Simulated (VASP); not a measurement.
# MgAl2C2 (P-3m1) in VASP: a series of runs

The runs below take MgAl2C2 through single point, relaxation of cell and atoms, with PBEsol.

All numbers are computed with VASP 6.6.1; they aren't measurements. Logs are shortened: lines on timing, memory, paths and dates and some standing lists are left out, and cuts for length are marked.

## (1) The structure

Symmetry: P-3m1, No. 164, trigonal system. Conventional cell: a = 3.376 Å, b = 3.376 Å, c = 5.773 Å, α = 90.00°, β = 90.00°, γ = 120.00°. Al (site symmetry 3m) has 4 C at 2.00 to 2.20 Å as nearest neighbours. C (site symmetry 3m) has 4 Al at 2.00 to 2.20 Å as nearest neighbours. Around Mg (site symmetry -3m) lie 6 C at 2.49 Å and 6 Al at 2.81 Å.

## (2) Single point, PBEsol

Input file INCAR:

```
SYSTEM = MgAl2C2
PREC = Accurate
ENCUT = 520
EDIFF = 1E-6
ISMEAR = 1
SIGMA = 0.0139
LREAL = .False.
LASPH = .True.
NELM = 60
ALGO = Normal
ISIF = 2
LWAVE = .False.
LCHARG = .False.
GGA = PS
NBANDS = 16
```

Input file KPOINTS:

```
regular mesh
0
Gamma
  6 6 3
  0 0 0
```

Input file POSCAR:

```
MgAl2C2
1.0
    3.3755368846      0.0000002859      0.0000000000
   -1.6877686899      2.9233005506      0.0000000000
    0.0000000000      0.0000000000      5.7731424195
Al C Mg
2 2 1
Direct
    0.3333333333      0.6666666667      0.3500648216
    0.6666666667      0.3333333333      0.6499351784
    0.3333333333      0.6666666667      0.7305295795
    0.6666666667      0.3333333333      0.2694704205
    0.0000000000      0.0000000000      0.0000000000
```

Potentials or basis: VASP PAW PBE potentials, release 64 (Al, C, Mg).

The run is started by

```sh
$ cat potpaw_PBE.64/Al/POTCAR potpaw_PBE.64/C/POTCAR potpaw_PBE.64/Mg/POTCAR > POTCAR
$ mpirun -np 1 vasp_std > vasp.out
```

OUTCAR:

```text
SYSTEM = MgAl2C2
   PREC = Accurate
   ENCUT = 520
   EDIFF = 1E-6
   ISMEAR = 1
   LREAL = .False.
   LASPH = .True.
   NELM = 60
   ISIF = 2
   GGA = PS

 ion  position               nearest neighbor table
   1  0.333  0.667  0.350-   4 2.00   4 2.00   4 2.00   3 2.20   2 2.61   2 2.61   2 2.61   5 2.81
                             5 2.81   5 2.81
   2  0.667  0.333  0.650-   3 2.00   3 2.00   3 2.00   4 2.20   1 2.61   1 2.61   1 2.61   5 2.81
                             5 2.81   5 2.81
   3  0.333  0.667  0.731-   2 2.00   2 2.00   2 2.00   1 2.20   5 2.49   5 2.49   5 2.49
   4  0.667  0.333  0.269-   1 2.00   1 2.00   1 2.00   2 2.20   5 2.49   5 2.49   5 2.49
   5  0.000  0.000  0.000-   3 2.49   4 2.49   4 2.49   3 2.49   4 2.49   3 2.49   1 2.81   2 2.81
                             1 2.81   2 2.81   2 2.81   1 2.81

  LATTYP: Found a hexagonal cell.
 ALAT       =     3.3755368846
 C/A-ratio  =     1.7102886494

  Lattice vectors:

 A1 = (   3.3755368846,   0.0000002859,   0.0000000000)
 A2 = (  -1.6877686899,   2.9233005506,   0.0000000000)
 A3 = (   0.0000000000,   0.0000000000,   5.7731424195)

Analysis of symmetry for initial positions (statically):
=====================================================================
 Subroutine PRICEL returns:
 Original cell was already a primitive cell.

 Routine SETGRP: Setting up the symmetry group for a
 hexagonal supercell.

 Subroutine GETGRP returns: Found 12 space group operations
 (whereof 12 operations were pure point group operations)
 out of a pool of 24 trial point group operations.

The static configuration has the point symmetry D_3d.

Analysis of symmetry for dynamics (positions and initial velocities):
=====================================================================
 Subroutine PRICEL returns:
 Original cell was already a primitive cell.

 Routine SETGRP: Setting up the symmetry group for a
 hexagonal supercell.

 Subroutine GETGRP returns: Found 12 space group operations
 (whereof 12 operations were pure point group operations)
 out of a pool of 24 trial point group operations.

The dynamic configuration has the point symmetry D_3d.

 Subroutine INISYM returns: Found 12 space group operations
 (whereof 12 operations are pure point group operations),
 and found     1 'primitive' translations

----------------------------------------------------------------------------------------

                                     Primitive cell

  volume of cell :      56.9677

  direct lattice vectors                    reciprocal lattice vectors
     3.375536885  0.000000286  0.000000000     0.296249155  0.171039563  0.000000000
    -1.687768690  2.923300551  0.000000000    -0.000000029  0.342079076  0.000000000
     0.000000000  0.000000000  5.773142420     0.000000000  0.000000000  0.173215890

  length of vectors
     3.375536885  3.375536885  5.773142420     0.342079076  0.342079076  0.173215890

  position of ions in fractional coordinates (direct lattice)
     0.333333333  0.666666667  0.350064822
     0.666666667  0.333333333  0.649935178
     0.333333333  0.666666667  0.730529580
     0.666666667  0.333333333  0.269470420
     0.000000000  0.000000000  0.000000000

  ion indices of the primitive-cell ions
   primitive index   ion index
                 1           1
                 2           2
                 3           3
                 4           4
                 5           5

----------------------------------------------------------------------------------------

 KPOINTS: regular mesh

Automatic generation of k-mesh.
 Grid dimensions read from file:
 generate k-points for:    6    6    3

 Generating k-lattice:

  Cartesian coordinates                     Fractional coordinates (reciprocal lattice)
     0.049374859  0.028506594  0.000000000     0.166666667  0.000000000  0.000000000
    -0.000000005  0.057013179  0.000000000     0.000000000  0.166666667  0.000000000
     0.000000000  0.000000000  0.057738630     0.000000000  0.000000000  0.333333333

  Length of vectors
     0.057013179  0.057013179  0.057738630

  Shift w.r.t. Gamma in fractional coordinates (k-lattice)
     0.000000000  0.000000000  0.000000000

 Subroutine IBZKPT returns following result:
 ===========================================

 Found     17 irreducible k-points:

 Following reciprocal coordinates:
            Coordinates               Weight
  0.000000  0.000000  0.000000      1.000000
  0.166667 -0.000000  0.000000      6.000000
  0.333333 -0.000000  0.000000      6.000000
  0.500000  0.000000  0.000000      3.000000
  0.166667  0.166667  0.000000      6.000000
  0.333333  0.166667  0.000000     12.000000
[... 9 lines left out ...]
 -0.166667  0.500000  0.333333     12.000000
  0.333333  0.333333  0.333333      4.000000
   k-points           NKPTS =     17   k-points in BZ     NKDIM =     17   number of bands    NBANDS=     16
   number of dos      NEDOS =    301   number of ions     NIONS =      5
   total plane-waves  NPLWV =  37632
   dimension x,y,z NGX =    28 NGY =   28 NGZ =   48
   dimension x,y,z NGXF=    56 NGYF=   56 NGZF=   96
   ions per type =               2   2   1
   NGX,Y,Z   is equivalent  to a cutoff of  13.79, 13.79, 13.82 a.u.
   NGXF,Y,Z  is equivalent  to a cutoff of  27.58, 27.58, 27.64 a.u.
 SYSTEM =  MgAl2C2
   PREC   = accura    normal or accurate (medium, high low for compatibility)
   ISTART =      0    job   : 0-new  1-cont  2-samecut
   ICHARG =      2    charge: 1-file 2-atom 10-const
   ISPIN  =      1    spin polarized calculation?
   LNONCOLLINEAR =      F non collinear calculations
   LSORBIT =      F    spin-orbit coupling
   LASPH  =      T    aspherical Exc in radial PAW
   ENCUT  =  520.0 eV  38.22 Ry    6.18 a.u.   6.28  6.28 10.73*2*pi/ulx,y,z
   NELM   =     60;   NELMIN=  2; NELMDL= -5     # of ELM steps
   EDIFF  = 0.1E-05   stopping-criterion for ELM
   LREAL  =      F    real-space projection
   EDIFFG = 0.1E-04   stopping-criterion for IOM
   NSW    =      0    number of steps for IOM
   IBRION =     -1    ionic relax: 0-MD 1-quasi-New 2-CG
   NFREE  =      0    steps in history (QN), initial steepest desc. (CG)
   ISIF   =      2    stress and relaxation
   ISYM   =      2    0-nonsym 1-usesym 2-fastsym
   POTIM  = 0.5000    time-step for ionic-motion
   TEBEG  =    0.0;   TEEND  =   0.0 temperature during run
   PSTRESS=    0.0 pullay stress
   NELECT =      16.0000    total number of electrons
   NUPDOWN=      -1.0000    fix difference up-down
   EMIN   =  10.00;   EMAX   =-10.00  energy-range for DOS
   EFERMI =   0.00;   METHOD = LEGACY
   ISMEAR =     1;   SIGMA  =   0.01  broadening in eV -4-tet -1-fermi 0-gaus
   EFERMI_NEDOS =   21; number of points for ismear=-14 and -15
   IALGO  =     38    algorithm
   IMIX   =      4    mixing-type and parameters
     AMIX     =   0.40;   BMIX     =  1.00
     AMIX_MAG =   1.60;   BMIX_MAG =  1.00
  volume/ion in A,a.u.               =      11.39        76.89
  Fermi-wavevector in a.u.,A,eV,Ry     =   1.072108  2.025991 15.638754  1.149416
  Thomas-Fermi vector in A             =   2.207869
   LORBIT       =      0    0 simple, 1 ext, 2 COOP (PROOUT), +10 PAW based schemes
   GGA     = PS    functional components
   LHFCALC =     F    Hartree Fock is set to
   AEXX    =    0.0000 exact exchange contribution
   IVDW    =     0    specifies the selected vdW correction
   LEPSILON=     F    determine dielectric tensor
   LRPA    =     F    only Hartree local field effects (RPA)
 non-spin polarized calculation
 Methfessel and Paxton  Order N= 1 SIGMA  =   0.01
  energy-cutoff  :      520.00
  volume of cell :       56.97
 maximum number of plane-waves:      1557
 NGX is ok and might be reduce to    28
   NGX = 13   NGY = 13   NGZ = 21

 number of electron      16.0000000 magnetization

 Free energy of the ion-electron system (eV)
  ---------------------------------------------------
  ext. energy  EPLUGINS =         0.00000000
  ---------------------------------------------------
  free energy    TOTEN  =       -29.59908483 eV

  energy without entropy =      -29.59912960  energy(sigma->0) =      -29.59909975

 E-fermi :   6.7130     XC(G=0): -10.8807

 val. band max:        6.7013000765   @ k =   0.1667  -0.0000   0.0000
 cond. band min:       8.4229075478   @ k =   0.5000   0.0000   0.3333
 fundamental gap:      1.7216074714
 Fermi energy:         6.7130022393

 k-point     1 :       0.0000    0.0000    0.0000
  band No.  band energies     occupation
      1      -6.5847      2.00000
      2      -3.9985      2.00000
      3       0.2002      2.00000
      4       5.6232      2.00000
      5       5.6232      2.00000
      6       6.4980      2.00000
[... 8 lines left out ...]
     15      14.6578      0.00000
     16      15.7349      0.00000

 k-point     2 :       0.1667   -0.0000    0.0000
  band No.  band energies     occupation
      1      -6.1996      2.00000
      2      -3.7171      2.00000
      3       0.6089      2.00000
      4       3.7759      2.00000
      5       5.0830      2.00000
      6       5.1155      2.00000
[... 8 lines left out ...]
     15      14.7960      0.00000
     16      15.3135      0.00000

 k-point     3 :       0.3333   -0.0000    0.0000
  band No.  band energies     occupation
      1      -5.1261      2.00000
      2      -3.1146      2.00000
      3       1.3203      2.00000
      4       1.7764      2.00000
      5       2.8791      2.00000
      6       4.4060      2.00000
[... 8 lines left out ...]
     15      15.6941      0.00000
     16      16.9673      0.00000
[... 229 lines left out ...]
 k-point    16 :      -0.1667    0.5000    0.3333
  band No.  band energies     occupation
      1      -4.0688      2.00000
      2      -3.1280      2.00000
      3       0.6618      2.00000
      4       1.4191      2.00000
      5       2.8828      2.00000
      6       4.1249      2.00000
[... 8 lines left out ...]
     15      16.1051      0.00000
     16      16.6861      0.00000

 k-point    17 :       0.3333    0.3333    0.3333
  band No.  band energies     occupation
      1      -3.2385      2.00000
      2      -3.2385      2.00000
      3       1.3168      2.00000
      4       1.3315      2.00000
      5       1.3315      2.00000
      6       2.7937      2.00000
[... 8 lines left out ...]
     15      15.6472      0.00000
     16      16.7029      0.00000

------------------------ aborting loop because EDIFF is reached ----------------------------------------

  FORCE on cell =-STRESS in cart. coord.  units (eV):
  Direction    XX          YY          ZZ          XY          YZ          ZX
  --------------------------------------------------------------------------------------
  -------------------------------------------------------------------------------------
  Total        0.0133150      0.0133150     -0.0330937     -0.0000000     -0.0000000      0.0000000
  in kB        0.3744758      0.3744758     -0.9307379     -0.0000000     -0.0000000      0.0000000
  external PRESSURE =      -0.0605955 kB  Pullay stress =       0.0000000 kB

 VOLUME and BASIS-vectors are now :
 -----------------------------------------------------------------------------
  energy-cutoff  :      520.00
  volume of cell :       56.97
      direct lattice vectors                 reciprocal lattice vectors
     3.375536885  0.000000286  0.000000000     0.296249155  0.171039563  0.000000000
    -1.687768690  2.923300551  0.000000000    -0.000000029  0.342079076  0.000000000
     0.000000000  0.000000000  5.773142420     0.000000000  0.000000000  0.173215890

 POSITION                                       TOTAL-FORCE (eV/Angst)
 -----------------------------------------------------------------------------------
     -0.00000      1.94887      2.02097         0.000000      0.000000     -0.001310
      1.68777      0.97443      3.75217        -0.000000      0.000000      0.001310
     -0.00000      1.94887      4.21745         0.000000      0.000000      0.009033
      1.68777      0.97443      1.55569         0.000000     -0.000000     -0.009033
      0.00000      0.00000      0.00000        -0.000000      0.000000      0.000000
 -----------------------------------------------------------------------------------
    total drift:                                0.000000     -0.000000      0.000000

  FREE ENERGIE OF THE ION-ELECTRON SYSTEM (eV)
  ---------------------------------------------------
  free  energy   TOTEN  =       -29.5990848290 eV

  energy  without entropy=      -29.5991296018  energy(sigma->0) =      -29.59909975
```

It took 19 s on 1 thread of Intel Xeon Platinum 8259CL at 2.50GHz (Skylake/Cascade Lake), shared host; peak memory 0.18 GiB.

What came out:

* Free energy: -29.5991 eV
* Pressure: 0.0 GPa
* Largest force: 0.009 eV/Å
* Band gap on the k mesh: 1.72 eV, indirect (least direct gap 2.98 eV)

Forces on the atoms (eV/Å):
```
Al   0.000  0.000 -0.001
Al   0.000  0.000  0.001
C    0.000  0.000  0.009
C    0.000  0.000 -0.009
Mg   0.000  0.000  0.000
```

Stress tensor (GPa, compression positive):
```
 0.04  0.00  0.00
 0.00  0.04  0.00
 0.00  0.00 -0.09
```

Levels at points of the mesh, in eV from the valence-band top:
```
           k point  band 5  band 6  band 7  band 8  band 9  band 10  band 11  band 12
(0.00, 0.00, 0.00)   -1.08   -0.20   -0.18   -0.18    3.38     4.54     6.63     6.63
(0.50, 0.00, 0.00)   -3.70   -2.58   -2.15   -1.02    1.96     4.37     4.72     6.60
```

Caveat: the PAW data sets were made with another functional, which shifts forces and pressure a little; an odd mesh through Γ misses points on the zone boundary, where band edges often lie.

## (3) Single point, PBEsol

Input file INCAR:

```
  PREC = Accurate
  ENCUT = 520
  EDIFF = 1E-6
  ISMEAR = 1
  SIGMA = 0.0139
  LREAL = F
  LASPH = T
  NELM = 80
  ALGO = Normal
  ISIF = 2
  LWAVE = F
  LCHARG = F
  GGA = PS
  NBANDS = 16
```

Input file KPOINTS:

```
regular mesh
0
Gamma
  6 6 3
```

Input file POSCAR:

```
MgAl2C2
1.0
    3.3755322856      0.0000002859      0.0000000000
   -1.6877663903      2.9232965677      0.0000000000
    0.0000000000      0.0000000000      5.7731216455
Al C Mg
2 2 1
Direct
    0.3333333333      0.6666666667      0.3500643959
    0.6666666667      0.3333333333      0.6499356041
    0.3333333333      0.6666666667      0.7305316122
    0.6666666667      0.3333333333      0.2694683878
    0.0000000000      0.0000000000      0.0000000000
```

Potentials or basis: VASP PAW PBE potentials, release 64 (Al, C, Mg).

The run is started by

```sh
$ cat potpaw_PBE.64/Al/POTCAR potpaw_PBE.64/C/POTCAR potpaw_PBE.64/Mg/POTCAR > POTCAR
$ mpirun -np 1 vasp_std > vasp.out
```

OUTCAR:

```text
PREC = Accurate
   ENCUT = 520
   EDIFF = 1E-6
   ISMEAR = 1
   LREAL = F
   LASPH = T
   NELM = 80
   ISIF = 2
   GGA = PS

 ion  position               nearest neighbor table
   1  0.333  0.667  0.350-   4 2.00   4 2.00   4 2.00   3 2.20   2 2.61   2 2.61   2 2.61   5 2.81
                             5 2.81   5 2.81
   2  0.667  0.333  0.650-   3 2.00   3 2.00   3 2.00   4 2.20   1 2.61   1 2.61   1 2.61   5 2.81
                             5 2.81   5 2.81
   3  0.333  0.667  0.731-   2 2.00   2 2.00   2 2.00   1 2.20   5 2.49   5 2.49   5 2.49
[... 523 lines left out ...]
  -------------------------------------------------------------------------------------
  Total        0.0135026      0.0135026     -0.0328551      0.0000000      0.0000000      0.0000000
  in kB        0.3797530      0.3797530     -0.9240326      0.0000000      0.0000000      0.0000000
  external PRESSURE =      -0.0548422 kB  Pullay stress =       0.0000000 kB

 VOLUME and BASIS-vectors are now :
 -----------------------------------------------------------------------------
  energy-cutoff  :      520.00
  volume of cell :       56.97
      direct lattice vectors                 reciprocal lattice vectors
     3.375532286  0.000000286  0.000000000     0.296249559  0.171039796  0.000000000
    -1.687766390  2.923296568  0.000000000    -0.000000029  0.342079542  0.000000000
     0.000000000  0.000000000  5.773121645     0.000000000  0.000000000  0.173216513

 POSITION                                       TOTAL-FORCE (eV/Angst)
 -----------------------------------------------------------------------------------
     -0.00000      1.94886      2.02096        -0.000000      0.000000     -0.001315
      1.68777      0.97443      3.75216         0.000000     -0.000000      0.001315
     -0.00000      1.94886      4.21745         0.000000      0.000000      0.008919
      1.68777      0.97443      1.55567        -0.000000     -0.000000     -0.008919
      0.00000      0.00000      0.00000         0.000000      0.000000     -0.000000
 -----------------------------------------------------------------------------------
    total drift:                                0.000000     -0.000000     -0.000000

  FREE ENERGIE OF THE ION-ELECTRON SYSTEM (eV)
  ---------------------------------------------------
  free  energy   TOTEN  =       -29.5990851345 eV

  energy  without entropy=      -29.5991299073  energy(sigma->0) =      -29.59910006
```

stdout:

```text
POSCAR found type information on POSCAR AlC Mg
 POSCAR found :  3 types and       5 ions
 scaLAPACK will be used
 -----------------------------------------------------------------------------
|                                                                             |
|                                                                             |
|     You enforced a specific xc type in the INCAR file but a different       |
|     I HOPE YOU KNOW WHAT YOU ARE DOING!                                     |
|                                                                             |
 -----------------------------------------------------------------------------

 LDA part: xc-table for (Slater+PW92), standard interpolation
 POSCAR, INCAR and KPOINTS ok, starting setup
 FFT: planning ... GRIDC
 FFT: planning ... GRID_SOFT
 FFT: planning ... GRID
 WAVECAR not read
 entering main loop
```

It took 20 s on 1 thread of Intel Xeon Platinum 8259CL at 2.50GHz (Skylake/Cascade Lake), shared host; peak memory 0.18 GiB.

Results:

| Quantity | Value |
| --- | --- |
| Free energy | -29.5991 eV |
| Pressure | 0.0 GPa |
| Largest force | 0.009 eV/Å |
| Band gap on the k mesh | 1.72 eV, indirect (least direct gap 2.98 eV) |

Forces in eV/Å, atoms in the order of the input:
```
Al   0.000  0.000 -0.001
Al   0.000  0.000  0.001
C    0.000  0.000  0.009
C    0.000  0.000 -0.009
Mg   0.000  0.000  0.000
```

Levels at points of the mesh, in eV from the valence-band top:
| k point | band 4 | band 5 | band 6 | band 7 | band 8 | band 9 | band 10 | band 11 | band 12 | band 13 |
| --- | --- | --- | --- | --- | --- | --- | --- | --- | --- | --- |
| (0.00, 0.00, 0.00) | -1.08 | -1.08 | -0.20 | -0.18 | -0.18 | 3.38 | 4.54 | 6.63 | 6.63 | 6.82 |
| (0.50, 0.00, 0.00) | -5.10 | -3.70 | -2.58 | -2.15 | -1.02 | 1.96 | 4.37 | 4.72 | 6.60 | 7.38 |

Caveat: the PAW data sets were made with another functional, which shifts forces and pressure a little; an odd mesh through Γ misses points on the zone boundary, where band edges often lie.

[end of part 1 of 2]
